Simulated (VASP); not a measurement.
# Ti12Br in VASP: a series of runs

Ti12Br is run at these levels: PBE+D3(BJ); tasks: single point.

Everything below comes from runs of VASP 6.6.1. Logs are shortened: lines on timing, memory, paths and dates and some standing lists are left out, and cuts for length are marked.

### 1 The cell of the first run

The cell holds a slab with vacuum, 13 atoms: a = 5.710 Å, b = 5.710 Å, c = 20.851 Å, α = 90.00°, β = 90.00°, γ = 90.00°.

### 2 Single point, PBE+D3(BJ)

The input, INCAR:

```
ALGO = Normal ; DIPOL = 0.5 0.5 0.299
EDIFF = 1E-6 ; ENCUT = 400
GGA = PE ; GGA_COMPAT = F
IDIPOL = 3 ; ISIF = 2
ISMEAR = 0 ; IVDW = 12
LASPH = T ; LCHARG = F
LDIPOL = T ; LREAL = F
LWAVE = F ; NBANDS = 88
NELM = 120 ; NELMDL = -8
PREC = Accurate ; SIGMA = 0.1
```

The input, KPOINTS:

```
k-points
0
Gamma
  5 5 1
```

The input, POSCAR:

```
Ti12Br
1.0
    5.7099611434      0.0000000000      0.0000000000
    0.0000000000      5.7099611434      0.0000000000
    0.0000000000      0.0000000000     20.8512608826
Ti Br
12 1
Direct
    0.2500000000      0.2500000000      0.1918349218
    0.2500000000      0.7500000000      0.1918349218
    0.7500000000      0.2500000000      0.1918349218
    0.7500000000      0.7500000000      0.1918349218
    0.0000000000      0.0000000000      0.2842690987
    0.0000000000      0.5000000000      0.2842690987
    0.5000000000      0.0000000000      0.2842690987
    0.5000000000      0.5000000000      0.2842690987
    0.2500000000      0.2500000000      0.3765365043
    0.2500000000      0.7500000000      0.3765365043
    0.7500000000      0.2500000000      0.3765365043
    0.7500000000      0.7500000000      0.3765365043
    0.4166666667      0.4166666667      0.4820457112
```

Potentials or basis: VASP PAW PBE potentials, release 64 (Ti_sv, Br).

The run is started by

```sh
$ cat potpaw_PBE.64/Ti_sv/POTCAR potpaw_PBE.64/Br/POTCAR > POTCAR
$ mpirun -np 1 vasp_std > vasp.out
```

OUTCAR:

```text
EDIFF = 1E-6
   ENCUT = 400
   GGA = PE
   ISIF = 2
   ISMEAR = 0
   IVDW = 12
   LASPH = T
   LREAL = F
   NELM = 120
   NELMDL = -8
   PREC = Accurate
 IVDW          = 12

 ion  position               nearest neighbor table
   1  0.250  0.250  0.192-   5 2.79   6 2.79   7 2.79   8 2.79   2 2.85   3 2.85   2 2.85   3 2.85

   2  0.250  0.750  0.192-   5 2.79   6 2.79   7 2.79   8 2.79   1 2.85   4 2.85   1 2.85   4 2.85

   3  0.750  0.250  0.192-   5 2.79   6 2.79   7 2.79   8 2.79   1 2.85   4 2.85   4 2.85   1 2.85
[... 15 lines left out ...]
  11  0.750  0.250  0.377-   5 2.79   6 2.79   7 2.79   8 2.79   9 2.85  12 2.85  12 2.85   9 2.85

  12  0.750  0.750  0.377-   5 2.79   6 2.79   7 2.79   8 2.79  10 2.85  11 2.85  11 2.85  10 2.85

  13  0.417  0.417  0.482-   9 2.58

  LATTYP: Found a simple tetragonal cell.
 ALAT       =     5.7099611434
 C/A-ratio  =     3.6517342866

  Lattice vectors:

 A1 = (   5.7099611434,   0.0000000000,   0.0000000000)
 A2 = (   0.0000000000,   5.7099611434,   0.0000000000)
 A3 = (   0.0000000000,   0.0000000000,  20.8512608826)

Analysis of symmetry for initial positions (statically):
=====================================================================
 Subroutine PRICEL returns:
 Original cell was already a primitive cell.

 Routine SETGRP: Setting up the symmetry group for a
 simple tetragonal supercell.

 Subroutine GETGRP returns: Found  2 space group operations
 (whereof  2 operations were pure point group operations)
 out of a pool of 16 trial point group operations.

The static configuration has the point symmetry C_1h.

Analysis of symmetry for dynamics (positions and initial velocities):
=====================================================================
 Subroutine PRICEL returns:
 Original cell was already a primitive cell.

 Routine SETGRP: Setting up the symmetry group for a
 simple tetragonal supercell.

 Subroutine GETGRP returns: Found  2 space group operations
 (whereof  2 operations were pure point group operations)
 out of a pool of 16 trial point group operations.

The dynamic configuration has the point symmetry C_1h.

 Subroutine INISYM returns: Found  2 space group operations
 (whereof  2 operations are pure point group operations),
 and found     1 'primitive' translations

----------------------------------------------------------------------------------------

                                     Primitive cell

  volume of cell :     679.8273

  direct lattice vectors                    reciprocal lattice vectors
     5.709961143  0.000000000  0.000000000     0.175132540  0.000000000  0.000000000
     0.000000000  5.709961143  0.000000000     0.000000000  0.175132540  0.000000000
     0.000000000  0.000000000 20.851260883     0.000000000  0.000000000  0.047958730

  length of vectors
     5.709961143  5.709961143 20.851260883     0.175132540  0.175132540  0.047958730

  position of ions in fractional coordinates (direct lattice)
     0.250000000  0.250000000  0.191834922
     0.250000000  0.750000000  0.191834922
     0.750000000  0.250000000  0.191834922
     0.750000000  0.750000000  0.191834922
     0.000000000  0.000000000  0.284269099
     0.000000000  0.500000000  0.284269099
     0.500000000  0.000000000  0.284269099
     0.500000000  0.500000000  0.284269099
     0.250000000  0.250000000  0.376536504
     0.250000000  0.750000000  0.376536504
     0.750000000  0.250000000  0.376536504
     0.750000000  0.750000000  0.376536504
     0.416666667  0.416666667  0.482045711

  ion indices of the primitive-cell ions
   primitive index   ion index
                 1           1
                 2           2
                 3           3
                 4           4
                 5           5
                 6           6
                 7           7
                 8           8
                 9           9
                10          10
                11          11
                12          12
                13          13

----------------------------------------------------------------------------------------

 KPOINTS: k-points

Automatic generation of k-mesh.
 Grid dimensions read from file:
 generate k-points for:    5    5    1

 Generating k-lattice:

  Cartesian coordinates                     Fractional coordinates (reciprocal lattice)
     0.035026508  0.000000000  0.000000000     0.200000000  0.000000000  0.000000000
     0.000000000  0.035026508  0.000000000     0.000000000  0.200000000  0.000000000
     0.000000000  0.000000000  0.047958730     0.000000000  0.000000000  1.000000000

  Length of vectors
     0.035026508  0.035026508  0.047958730

  Shift w.r.t. Gamma in fractional coordinates (k-lattice)
     0.000000000  0.000000000  0.000000000

 Subroutine IBZKPT returns following result:
 ===========================================

 Found      9 irreducible k-points:

 Following reciprocal coordinates:
            Coordinates               Weight
  0.000000  0.000000  0.000000      1.000000
  0.200000  0.000000  0.000000      4.000000
  0.400000  0.000000  0.000000      4.000000
  0.200000  0.200000  0.000000      2.000000
 -0.200000  0.200000  0.000000      2.000000
  0.400000  0.200000  0.000000      4.000000
 -0.200000  0.400000  0.000000      4.000000
  0.400000  0.400000  0.000000      2.000000
 -0.400000  0.400000  0.000000      2.000000
   k-points           NKPTS =      9   k-points in BZ     NKDIM =      9   number of bands    NBANDS=     88
   number of dos      NEDOS =    301   number of ions     NIONS =     13
   total plane-waves  NPLWV = 224000
   dimension x,y,z NGX =    40 NGY =   40 NGZ =  140
   dimension x,y,z NGXF=    80 NGYF=   80 NGZF=  280
   ions per type =              12   1
   NGX,Y,Z   is equivalent  to a cutoff of  11.65, 11.65, 11.16 a.u.
   NGXF,Y,Z  is equivalent  to a cutoff of  23.29, 23.29, 22.32 a.u.
 SYSTEM =  unknown system
   PREC   = accura    normal or accurate (medium, high low for compatibility)
   ISTART =      0    job   : 0-new  1-cont  2-samecut
   ICHARG =      2    charge: 1-file 2-atom 10-const
   ISPIN  =      1    spin polarized calculation?
   LNONCOLLINEAR =      F non collinear calculations
   LSORBIT =      F    spin-orbit coupling
   LASPH  =      T    aspherical Exc in radial PAW
   ENCUT  =  400.0 eV  29.40 Ry    5.42 a.u.   9.31  9.31 34.00*2*pi/ulx,y,z
   NELM   =    120;   NELMIN=  2; NELMDL= -8     # of ELM steps
   EDIFF  = 0.1E-05   stopping-criterion for ELM
   LREAL  =      F    real-space projection
   EDIFFG = 0.1E-04   stopping-criterion for IOM
   NSW    =      0    number of steps for IOM
   IBRION =     -1    ionic relax: 0-MD 1-quasi-New 2-CG
   NFREE  =      0    steps in history (QN), initial steepest desc. (CG)
   ISIF   =      2    stress and relaxation
   ISYM   =      2    0-nonsym 1-usesym 2-fastsym
   POTIM  = 0.5000    time-step for ionic-motion
   TEBEG  =    0.0;   TEEND  =   0.0 temperature during run
   PSTRESS=    0.0 pullay stress
   NELECT =     151.0000    total number of electrons
   NUPDOWN=      -1.0000    fix difference up-down
   EMIN   =  10.00;   EMAX   =-10.00  energy-range for DOS
   EFERMI =   0.00;   METHOD = LEGACY
   ISMEAR =     0;   SIGMA  =   0.10  broadening in eV -4-tet -1-fermi 0-gaus
   EFERMI_NEDOS =   21; number of points for ismear=-14 and -15
   IALGO  =     38    algorithm
   IMIX   =      4    mixing-type and parameters
     AMIX     =   0.40;   BMIX     =  1.00
     AMIX_MAG =   1.60;   BMIX_MAG =  1.00
  volume/ion in A,a.u.               =      52.29       352.90
  Fermi-wavevector in a.u.,A,eV,Ry     =   0.991443  1.873555 13.373963  0.982959
  Thomas-Fermi vector in A             =   2.123184
   LORBIT       =      0    0 simple, 1 ext, 2 COOP (PROOUT), +10 PAW based schemes
   GGA     = PE    functional components
   LHFCALC =     F    Hartree Fock is set to
   AEXX    =    0.0000 exact exchange contribution
   IVDW    =    12    specifies the selected vdW correction
   LEPSILON=     F    determine dielectric tensor
   LRPA    =     F    only Hartree local field effects (RPA)
 non-spin polarized calculation
 Gauss-broadening in eV      SIGMA  =   0.10
  energy-cutoff  :      400.00
  volume of cell :      679.83
 maximum number of plane-waves:     12385
 NGX is ok and might be reduce to    40
   NGX = 19   NGY = 19   NGZ = 69

 dipolmoment           0.000000      0.000000     -0.001507 electrons x Angstroem

 number of electron     150.9999940 magnetization

 dipolmoment           0.000000      0.000000      0.032583 electrons x Angstroem

 Free energy of the ion-electron system (eV)
  ---------------------------------------------------
  ext. energy  EPLUGINS =         0.00000000
  ---------------------------------------------------
  free energy    TOTEN  =       -91.06824174 eV

  energy without entropy =      -90.93324996  energy(sigma->0) =      -91.00074585

 E-fermi :   0.1467     XC(G=0):  -4.7356

 val. band max:        0.1466008336   @ k =   0.4000   0.4000   0.0000
 cond. band min:       0.1527355020   @ k =   0.2000   0.2000   0.0000
 fundamental gap:      0.0061346684
 Fermi energy:         0.1467381579

 k-point     1 :       0.0000    0.0000    0.0000
  band No.  band energies     occupation
      1     -56.6826      2.00000
      2     -56.6268      2.00000
      3     -56.6118      2.00000
      4     -56.5851      2.00000
      5     -56.5614      2.00000
      6     -56.5232      2.00000
[... 799 lines left out ...]
     86       1.0284      0.00000
     87       1.1332      0.00000
 [bands above 87 left out]

------------------------ aborting loop because EDIFF is reached ----------------------------------------

 vacuum level on the upper side and lower side of the slab       (xc-potential included)        -0.040        -0.194

 Edisp (eV)   -5.14770

 E8    (eV) :    -2.5447

  FORCE on cell =-STRESS in cart. coord.  units (eV):
  Direction    XX          YY          ZZ          XY          YZ          ZX
  --------------------------------------------------------------------------------------
  -------------------------------------------------------------------------------------
  Total      -7.11510    -7.11510    -1.31139     0.21988     0.62509     0.62509
  in kB     -16.76845   -16.76845    -3.09061     0.51820     1.47318     1.47318
  external pressure =      -12.21 kB  Pullay stress =        0.00 kB

 VOLUME and BASIS-vectors are now :
 -----------------------------------------------------------------------------
  energy-cutoff  :      400.00
  volume of cell :      679.83
      direct lattice vectors                 reciprocal lattice vectors
     5.709961143  0.000000000  0.000000000     0.175132540  0.000000000  0.000000000
     0.000000000  5.709961143  0.000000000     0.000000000  0.175132540  0.000000000
     0.000000000  0.000000000 20.851260883     0.000000000  0.000000000  0.047958730

 POSITION                                       TOTAL-FORCE (eV/Angst)
 -----------------------------------------------------------------------------------
      1.42749      1.42749      4.00000        -0.025363     -0.025363      0.045832
      1.42749      4.28247      4.00000         0.003583      0.036434      0.019781
      4.28247      1.42749      4.00000         0.036434      0.003583      0.019781
      4.28247      4.28247      4.00000         0.002280      0.002280      0.017204
      0.00000      0.00000      5.92737         0.010830      0.010830     -0.196446
      0.00000      2.85498      5.92737        -0.028201      0.045358     -0.075892
      2.85498      0.00000      5.92737         0.045358     -0.028201     -0.075892
      2.85498      2.85498      5.92737        -0.010821     -0.010821     -0.222437
      1.42749      1.42749      7.85126        -0.149303     -0.149303      0.175616
      1.42749      4.28247      7.85126        -0.104088     -0.181496      0.297124
      4.28247      1.42749      7.85126        -0.181496     -0.104088      0.297124
      4.28247      4.28247      7.85126         0.071692      0.071692      0.028615
      2.37915      2.37915     10.05126         0.329096      0.329096     -0.330409
 -----------------------------------------------------------------------------------
    total drift:                               -0.000037     -0.000037      0.000262

  FREE ENERGIE OF THE ION-ELECTRON SYSTEM (eV)
  ---------------------------------------------------
  free  energy   TOTEN  =       -96.2159425951 eV

  energy  without entropy=      -96.0809508174  energy(sigma->0) =      -96.14844671

 vacuum level on the upper side and lower side of the slab         4.176         4.017
```

It took 19 min on 1 thread of Intel Xeon Platinum 8488C (Sapphire Rapids), shared host; peak memory 0.66 GiB.

Results:

| Item | Value |
| --- | --- |
| Free energy | -96.2159 eV |
| Largest force | 0.571 eV/Å |
| Band gap on the k mesh | zero (an odd number of electrons rules out a gap without spin polarisation) |
| Dispersion energy per atom | -0.396 eV |

Forces in eV/Å, atoms in the order of the input:
```
Ti  -0.025 -0.025  0.046
Ti   0.004  0.036  0.020
Ti   0.036  0.004  0.020
Ti   0.002  0.002  0.017
Ti   0.011  0.011 -0.196
Ti  -0.028  0.045 -0.076
Ti   0.045 -0.028 -0.076
Ti  -0.011 -0.011 -0.222
Ti  -0.149 -0.149  0.176
Ti  -0.104 -0.181  0.297
Ti  -0.181 -0.104  0.297
Ti   0.072  0.072  0.029
Br   0.329  0.329 -0.330
```

Levels at points of the mesh, in eV from the Fermi level:
| k point | band 74 | band 75 | band 76 | band 77 | band 78 | band 79 |
| --- | --- | --- | --- | --- | --- | --- |
| (0.00, 0.00, 0.00) | -0.04 | -0.01 | 0.02 | 0.04 | 0.51 | 0.60 |

Caveat: an odd number of electrons without spin polarisation forces a metal; a magnetic or distorted state may lie lower.

### 3 Single point, PBE+D3(BJ)

The input, INCAR:

```
SYSTEM = Ti12Br
PREC = Accurate
ENCUT = 400
EDIFF = 1E-6
ISMEAR = 0
SIGMA = 0.1
LREAL = .FALSE.
LASPH = .TRUE.
NELM = 120
ALGO = Normal
ISIF = 2
LWAVE = .FALSE.
LCHARG = .FALSE.
LDIPOL = .TRUE.
IDIPOL = 3
DIPOL = 0.5 0.5 0.299
GGA = PE
IVDW = 12
NBANDS = 88
GGA_COMPAT = .FALSE.
NELMDL = -8
```

The input, KPOINTS:

```
Automatic mesh
0
G
  5 5 1
  0 0 0
```

Edit POSCAR of step 2 so:

```diff
@@ -20,2 +20,2 @@
     0.7500000000      0.7500000000      0.3765365043
-    0.4166666667      0.4166666667      0.4820457112
+    0.3333333333      0.3333333333      0.4820457112
```

Potentials or basis: VASP PAW PBE potentials, release 64 (Ti_sv, Br).

The run is started by

```sh
$ cat potpaw_PBE.64/Ti_sv/POTCAR potpaw_PBE.64/Br/POTCAR > POTCAR
$ mpirun -np 1 vasp_std > vasp.out
```

OUTCAR:

```text
SYSTEM = Ti12Br
   PREC = Accurate
   ENCUT = 400
   EDIFF = 1E-6
   ISMEAR = 0
   LREAL = .FALSE.
   LASPH = .TRUE.
   NELM = 120
   ISIF = 2
   GGA = PE
   IVDW = 12
   NELMDL = -8
 IVDW          = 12

 ion  position               nearest neighbor table
   1  0.250  0.250  0.192-   5 2.79   6 2.79   7 2.79   8 2.79   2 2.85   3 2.85   2 2.85   3 2.85

   2  0.250  0.750  0.192-   5 2.79   6 2.79   7 2.79   8 2.79   1 2.85   4 2.85   1 2.85   4 2.85

   3  0.750  0.250  0.192-   5 2.79   6 2.79   7 2.79   8 2.79   1 2.85   4 2.85   4 2.85   1 2.85
[... 1053 lines left out ...]
  volume of cell :      679.83
      direct lattice vectors                 reciprocal lattice vectors
     5.709961143  0.000000000  0.000000000     0.175132540  0.000000000  0.000000000
     0.000000000  5.709961143  0.000000000     0.000000000  0.175132540  0.000000000
     0.000000000  0.000000000 20.851260883     0.000000000  0.000000000  0.047958730

 POSITION                                       TOTAL-FORCE (eV/Angst)
 -----------------------------------------------------------------------------------
      1.42749      1.42749      4.00000        -0.018039     -0.018039      0.039586
      1.42749      4.28247      4.00000         0.005796      0.037589      0.002263
      4.28247      1.42749      4.00000         0.037589      0.005796      0.002263
      4.28247      4.28247      4.00000        -0.000709     -0.000709      0.023080
      0.00000      0.00000      5.92737        -0.017924     -0.017924     -0.165324
      0.00000      2.85498      5.92737        -0.063415      0.066183     -0.096034
      2.85498      0.00000      5.92737         0.066183     -0.063415     -0.096034
      2.85498      2.85498      5.92737         0.039655      0.039655     -0.090446
      1.42749      1.42749      7.85126        -0.479498     -0.479498     -1.405265
      1.42749      4.28247      7.85126        -0.109624     -0.176282      0.082946
      4.28247      1.42749      7.85126        -0.176282     -0.109624      0.082946
      4.28247      4.28247      7.85126         0.123054      0.123054     -0.277059
      1.90332      1.90332     10.05126         0.593212      0.593212      1.897077
 -----------------------------------------------------------------------------------
    total drift:                               -0.000095     -0.000095      0.000292

  FREE ENERGIE OF THE ION-ELECTRON SYSTEM (eV)
  ---------------------------------------------------
  free  energy   TOTEN  =       -95.7424446101 eV

  energy  without entropy=      -95.6069154599  energy(sigma->0) =      -95.67468004

 vacuum level on the upper side and lower side of the slab         4.034         4.101
```

OSZICAR:

```text
N       E                     dE             d eps       ncg     rms          rms(c)
DAV:   1     0.172091737976E+04    0.17209E+04   -0.73708E+04  2048   0.142E+03
DAV:   2     0.160189886008E+03   -0.15607E+04   -0.15306E+04  1712   0.498E+02
DAV:   3    -0.605920454449E+02   -0.22078E+03   -0.21579E+03  2448   0.163E+02
[... 32 lines left out ...]
DAV:  36    -0.905904805780E+02   -0.48089E-05   -0.37005E-07  1072   0.228E-03    0.790E-04
DAV:  37    -0.905904847202E+02   -0.41422E-05   -0.27977E-07  1064   0.190E-03    0.695E-04
DAV:  38    -0.905904867322E+02   -0.20120E-05   -0.13069E-07  1032   0.177E-03    0.499E-04
DAV:  39    -0.905904879617E+02   -0.12295E-05   -0.60925E-08  1008   0.113E-03    0.342E-04
DAV:  40    -0.905904887539E+02   -0.79218E-06   -0.51203E-08  1016   0.922E-04
   1 F= -.95742445E+02 E0= -.95674680E+02  d E =-.135529E+00
```

stdout:

```text
POSCAR found type information on POSCAR TiBr
 POSCAR found :  2 types and      13 ions
 scaLAPACK will be used
 LDA part: xc-table for (Slater+PW92), standard interpolation
 POSCAR, INCAR and KPOINTS ok, starting setup
 FFT: planning ... GRIDC
 FFT: planning ... GRID_SOFT
 FFT: planning ... GRID
 WAVECAR not read
 entering main loop
```

Wall time 18 min (1 thread of Intel Xeon Platinum 8488C (Sapphire Rapids), shared host); peak memory 0.67 GiB.

Results:

```yaml
Free_energy: -95.7424 eV
Largest_force: 2.074 eV/Å
Band_gap_on_the_k_mesh: zero (an odd number of electrons rules out a gap without spin polarisation)
Dispersion_energy_per_atom: -0.396 eV
```

Forces in eV/Å, atoms in the order of the input:
```
Ti  -0.018 -0.018  0.040
Ti   0.006  0.038  0.002
Ti   0.038  0.006  0.002
Ti  -0.001 -0.001  0.023
Ti  -0.018 -0.018 -0.165
Ti  -0.063  0.066 -0.096
Ti   0.066 -0.063 -0.096
Ti   0.040  0.040 -0.090
Ti  -0.479 -0.479 -1.405
Ti  -0.110 -0.176  0.083
Ti  -0.176 -0.110  0.083
Ti   0.123  0.123 -0.277
Br   0.593  0.593  1.897
```

Caveat: an odd number of electrons without spin polarisation forces a metal; a magnetic or distorted state may lie lower.
